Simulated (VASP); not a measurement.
# TeAs (Fm-3m) in VASP: single point with PBEsol

Aim: the single point of TeAs with PBEsol.

Program: VASP 6.6.1. These are calculated values, not measurements. Logs are shortened: lines on timing, memory, paths and dates and some standing lists are left out, and cuts for length are marked.

**1. The cell of the first run**

Symmetry: Fm-3m, No. 225, cubic system. The conventional cell has a = 5.935 Å, b = 5.935 Å, c = 5.935 Å, α = 90.00°, β = 90.00°, γ = 90.00°. Te (site symmetry m-3m) has 6 As at 2.97 Å within 3.9 Å. Within 3.9 Å of As (site symmetry m-3m) lie 6 Te at 2.97 Å.

**2. Single point, PBEsol**

The input, INCAR:

```
PREC = Accurate ; ENCUT = 500
EDIFF = 1E-6 ; ISMEAR = -1
SIGMA = 0.1 ; LREAL = F
LASPH = T ; NELM = 120
ALGO = Normal ; ISIF = 2
LWAVE = F ; LCHARG = F
GGA = PS ; NBANDS = 12
GGA_COMPAT = F
```

The input, KPOINTS:

```
regular mesh
0
Gamma
  7 7 7
```

The input, POSCAR:

```
TeAs
1.0
    0.0000000000      2.9676670000      2.9676670000
    2.9676670000      0.0000000000      2.9676670000
    2.9676670000      2.9676670000      0.0000000000
Te As
1 1
Direct
    0.5000000000      0.5000000000      0.5000000000
    0.0000000000      0.0000000000      0.0000000000
```

Potentials or basis: VASP PAW PBE potentials, release 64 (Te, As).

Started as:

```sh
$ cat potpaw_PBE.64/Te/POTCAR potpaw_PBE.64/As/POTCAR > POTCAR
$ mpirun -np 1 vasp_std > vasp.out
```

OUTCAR:

```text
PREC = Accurate
   ENCUT = 500
   EDIFF = 1E-6
   ISMEAR = -1
   LREAL = F
   LASPH = T
   NELM = 120
   ISIF = 2
   GGA = PS

 ion  position               nearest neighbor table
   1  0.500  0.500  0.500-   2 2.97   2 2.97   2 2.97   2 2.97   2 2.97   2 2.97
   2  0.000  0.000  0.000-   1 2.97   1 2.97   1 2.97   1 2.97   1 2.97   1 2.97

  LATTYP: Found a face centered cubic cell.
 ALAT       =     5.9353340000

  Lattice vectors:

 A1 = (   0.0000000000,   2.9676670000,   2.9676670000)
 A2 = (   2.9676670000,   0.0000000000,   2.9676670000)
 A3 = (   2.9676670000,   2.9676670000,   0.0000000000)

Analysis of symmetry for initial positions (statically):
=====================================================================
 Subroutine PRICEL returns:
 Original cell was already a primitive cell.

 Routine SETGRP: Setting up the symmetry group for a
 face centered cubic supercell.

 Subroutine GETGRP returns: Found 48 space group operations
 (whereof 48 operations were pure point group operations)
 out of a pool of 48 trial point group operations.

The static configuration has the point symmetry O_h .

Analysis of symmetry for dynamics (positions and initial velocities):
=====================================================================
 Subroutine PRICEL returns:
 Original cell was already a primitive cell.

 Routine SETGRP: Setting up the symmetry group for a
 face centered cubic supercell.

 Subroutine GETGRP returns: Found 48 space group operations
 (whereof 48 operations were pure point group operations)
 out of a pool of 48 trial point group operations.

The dynamic configuration has the point symmetry O_h .

 Subroutine INISYM returns: Found 48 space group operations
 (whereof 48 operations are pure point group operations),
 and found     1 'primitive' translations

----------------------------------------------------------------------------------------

                                     Primitive cell

  volume of cell :      52.2728

  direct lattice vectors                    reciprocal lattice vectors
     0.000000000  2.967667000  2.967667000    -0.168482515  0.168482515  0.168482515
     2.967667000  0.000000000  2.967667000     0.168482515 -0.168482515  0.168482515
     2.967667000  2.967667000  0.000000000     0.168482515  0.168482515 -0.168482515

  length of vectors
     4.196914920  4.196914920  4.196914920     0.291820276  0.291820276  0.291820276

  position of ions in fractional coordinates (direct lattice)
     0.500000000  0.500000000  0.500000000
     0.000000000  0.000000000  0.000000000

  ion indices of the primitive-cell ions
   primitive index   ion index
                 1           1
                 2           2

----------------------------------------------------------------------------------------

 KPOINTS: regular mesh

Automatic generation of k-mesh.
 Grid dimensions read from file:
 generate k-points for:    7    7    7

 Generating k-lattice:

  Cartesian coordinates                     Fractional coordinates (reciprocal lattice)
    -0.024068931  0.024068931  0.024068931     0.142857143  0.000000000  0.000000000
     0.024068931 -0.024068931  0.024068931     0.000000000  0.142857143  0.000000000
     0.024068931  0.024068931 -0.024068931     0.000000000  0.000000000  0.142857143

  Length of vectors
     0.041688611  0.041688611  0.041688611

  Shift w.r.t. Gamma in fractional coordinates (k-lattice)
     0.000000000  0.000000000  0.000000000

 Subroutine IBZKPT returns following result:
 ===========================================

 Found     20 irreducible k-points:

 Following reciprocal coordinates:
            Coordinates               Weight
  0.000000  0.000000  0.000000      1.000000
  0.142857  0.000000  0.000000      8.000000
  0.285714  0.000000  0.000000      8.000000
  0.428571  0.000000  0.000000      8.000000
  0.142857  0.142857  0.000000      6.000000
  0.285714  0.142857  0.000000     24.000000
[... 12 lines left out ...]
 -0.428571  0.428571  0.142857     24.000000
 -0.285714  0.428571  0.142857     24.000000
   k-points           NKPTS =     20   k-points in BZ     NKDIM =     20   number of bands    NBANDS=     12
   number of dos      NEDOS =    301   number of ions     NIONS =      2
   total plane-waves  NPLWV =  32768
   dimension x,y,z NGX =    32 NGY =   32 NGZ =   32
   dimension x,y,z NGXF=    64 NGYF=   64 NGZF=   64
   ions per type =               1   1
   NGX,Y,Z   is equivalent  to a cutoff of  12.68, 12.68, 12.68 a.u.
   NGXF,Y,Z  is equivalent  to a cutoff of  25.35, 25.35, 25.35 a.u.
 SYSTEM =  unknown system
   PREC   = accura    normal or accurate (medium, high low for compatibility)
   ISTART =      0    job   : 0-new  1-cont  2-samecut
   ICHARG =      2    charge: 1-file 2-atom 10-const
   ISPIN  =      1    spin polarized calculation?
   LNONCOLLINEAR =      F non collinear calculations
   LSORBIT =      F    spin-orbit coupling
   LASPH  =      T    aspherical Exc in radial PAW
   ENCUT  =  500.0 eV  36.75 Ry    6.06 a.u.   7.65  7.65  7.65*2*pi/ulx,y,z
   NELM   =    120;   NELMIN=  2; NELMDL= -5     # of ELM steps
   EDIFF  = 0.1E-05   stopping-criterion for ELM
   LREAL  =      F    real-space projection
   EDIFFG = 0.1E-04   stopping-criterion for IOM
   NSW    =      0    number of steps for IOM
   IBRION =     -1    ionic relax: 0-MD 1-quasi-New 2-CG
   NFREE  =      0    steps in history (QN), initial steepest desc. (CG)
   ISIF   =      2    stress and relaxation
   ISYM   =      2    0-nonsym 1-usesym 2-fastsym
   POTIM  = 0.5000    time-step for ionic-motion
   TEBEG  =    0.0;   TEEND  =   0.0 temperature during run
   PSTRESS=    0.0 pullay stress
   NELECT =      11.0000    total number of electrons
   NUPDOWN=      -1.0000    fix difference up-down
   EMIN   =  10.00;   EMAX   =-10.00  energy-range for DOS
   EFERMI =   0.00;   METHOD = LEGACY
   ISMEAR =    -1;   SIGMA  =   0.10  broadening in eV -4-tet -1-fermi 0-gaus
   EFERMI_NEDOS =   21; number of points for ismear=-14 and -15
   IALGO  =     38    algorithm
   IMIX   =      4    mixing-type and parameters
     AMIX     =   0.40;   BMIX     =  1.00
     AMIX_MAG =   1.60;   BMIX_MAG =  1.00
  volume/ion in A,a.u.               =      26.14       176.38
  Fermi-wavevector in a.u.,A,eV,Ry     =   0.973749  1.840120 12.900881  0.948188
  Thomas-Fermi vector in A             =   2.104154
   LORBIT       =      0    0 simple, 1 ext, 2 COOP (PROOUT), +10 PAW based schemes
   GGA     = PS    functional components
   LHFCALC =     F    Hartree Fock is set to
   AEXX    =    0.0000 exact exchange contribution
   IVDW    =     0    specifies the selected vdW correction
   LEPSILON=     F    determine dielectric tensor
   LRPA    =     F    only Hartree local field effects (RPA)
 non-spin polarized calculation
  energy-cutoff  :      500.00
  volume of cell :       52.27
 maximum number of plane-waves:      1363
   NGX = 15   NGY = 15   NGZ = 15

 number of electron      11.0000000 magnetization

 Free energy of the ion-electron system (eV)
  ---------------------------------------------------
  ext. energy  EPLUGINS =         0.00000000
  ---------------------------------------------------
  free energy    TOTEN  =        -8.47313195 eV

  energy without entropy =       -8.42841930  energy(sigma->0) =       -8.45077562

 E-fermi :   6.2491     XC(G=0):  -9.9182

 val. band max:        6.1844552800   @ k =  -0.1429   0.1429   0.0000
 cond. band min:       6.3278756126   @ k =   0.2857   0.1429   0.0000
 fundamental gap:      0.1434203326
 Fermi energy:         6.2491394085

 k-point     1 :       0.0000    0.0000    0.0000
  band No.  band energies     occupation
      1      -7.9432      2.00000
      2      -0.7669      2.00000
      3       3.7084      2.00000
      4       3.7084      2.00000
      5       3.7084      2.00000
      6       8.5890      0.00000
      7       8.5890      0.00000
      8       8.5890      0.00000
      9      11.1920      0.00000
     10      11.1920      0.00000
     11      11.1920      0.00000
     12      13.2570      0.00000

 k-point     2 :       0.1429    0.0000    0.0000
  band No.  band energies     occupation
      1      -7.7208      2.00000
      2      -1.4593      2.00000
      3       3.7589      2.00000
      4       3.7589      2.00000
      5       4.0063      2.00000
      6       7.7864      0.00000
      7       7.7864      0.00000
      8       7.9210      0.00000
      9      11.1290      0.00000
     10      11.6398      0.00000
     11      11.6398      0.00000
     12      14.4668      0.00000

 k-point     3 :       0.2857    0.0000    0.0000
  band No.  band energies     occupation
      1      -7.0644      2.00000
      2      -2.9406      2.00000
      3       3.9622      2.00000
      4       3.9622      2.00000
      5       4.4651      2.00000
      6       6.4456      0.24596
      7       6.4456      0.24596
      8       6.7697      0.01091
      9      11.8689      0.00000
     10      12.9205      0.00000
     11      12.9205      0.00000
     12      16.9024      0.00000
[... 226 lines left out ...]
 k-point    19 :      -0.4286    0.4286    0.1429
  band No.  band energies     occupation
      1      -5.5909      2.00000
      2      -3.8374      2.00000
      3       0.4695      2.00000
      4       1.3883      2.00000
      5       3.2927      2.00000
      6       7.8223      0.00000
      7       9.6337      0.00000
      8      10.4678      0.00000
      9      10.8830      0.00000
     10      14.4227      0.00000
     11      16.1771      0.00000
     12      17.9290      0.00000

 k-point    20 :      -0.2857    0.4286    0.1429
  band No.  band energies     occupation
      1      -5.1245      2.00000
      2      -4.4825      2.00000
      3       0.5044      2.00000
      4       1.2314      2.00000
      5       4.4260      2.00000
      6       6.3389      0.57897
      7      10.1239      0.00000
      8      11.0945      0.00000
      9      11.1550      0.00000
     10      12.4674      0.00000
     11      16.9563      0.00000
     12      17.0659      0.00000

------------------------ aborting loop because EDIFF is reached ----------------------------------------

  FORCE on cell =-STRESS in cart. coord.  units (eV):
  Direction    XX          YY          ZZ          XY          YZ          ZX
  --------------------------------------------------------------------------------------
  -------------------------------------------------------------------------------------
  Total       -0.8758265     -0.8758265     -0.8758265     -0.0000000     -0.0000000     -0.0000000
  in kB      -26.8443661    -26.8443661    -26.8443661     -0.0000000     -0.0000000     -0.0000000
  external PRESSURE =     -26.8443661 kB  Pullay stress =       0.0000000 kB

 VOLUME and BASIS-vectors are now :
 -----------------------------------------------------------------------------
  energy-cutoff  :      500.00
  volume of cell :       52.27
      direct lattice vectors                 reciprocal lattice vectors
     0.000000000  2.967667000  2.967667000    -0.168482515  0.168482515  0.168482515
     2.967667000  0.000000000  2.967667000     0.168482515 -0.168482515  0.168482515
     2.967667000  2.967667000  0.000000000     0.168482515  0.168482515 -0.168482515

 POSITION                                       TOTAL-FORCE (eV/Angst)
 -----------------------------------------------------------------------------------
      2.96767      2.96767      2.96767         0.000000      0.000000      0.000000
      0.00000      0.00000      0.00000         0.000000     -0.000000     -0.000000
 -----------------------------------------------------------------------------------
    total drift:                                0.000000     -0.000000     -0.000000

  FREE ENERGIE OF THE ION-ELECTRON SYSTEM (eV)
  ---------------------------------------------------
  free  energy   TOTEN  =        -8.4731319475 eV

  energy  without entropy=       -8.4284192985  energy(sigma->0) =       -8.45077562
```

Run time: 9.7 s. Hardware: 1 thread of Intel Xeon 8481C, shared host; peak memory 0.17 GiB.

What came out:

- Free energy: -8.4731 eV
- Pressure: -2.7 GPa
- Band gap on the k mesh: zero (an odd number of electrons rules out a gap without spin polarisation)

Levels at points of the mesh, in eV from the Fermi level:
```
           k point  band 2  band 3  band 4  band 5  band 6  band 7  band 8  band 9
(0.00, 0.00, 0.00)   -7.02   -2.54   -2.54   -2.54    2.34    2.34    2.34    4.94
```

Caveat: the PAW data sets were made with another functional, which shifts forces and pressure a little; spin-orbit coupling is left out, which moves the levels of the heavy elements; an odd number of electrons without spin polarisation forces a metal; a magnetic or distorted state may lie lower.

The gap in the log of VASP goes by the Fermi energy; the results here count the filled bands.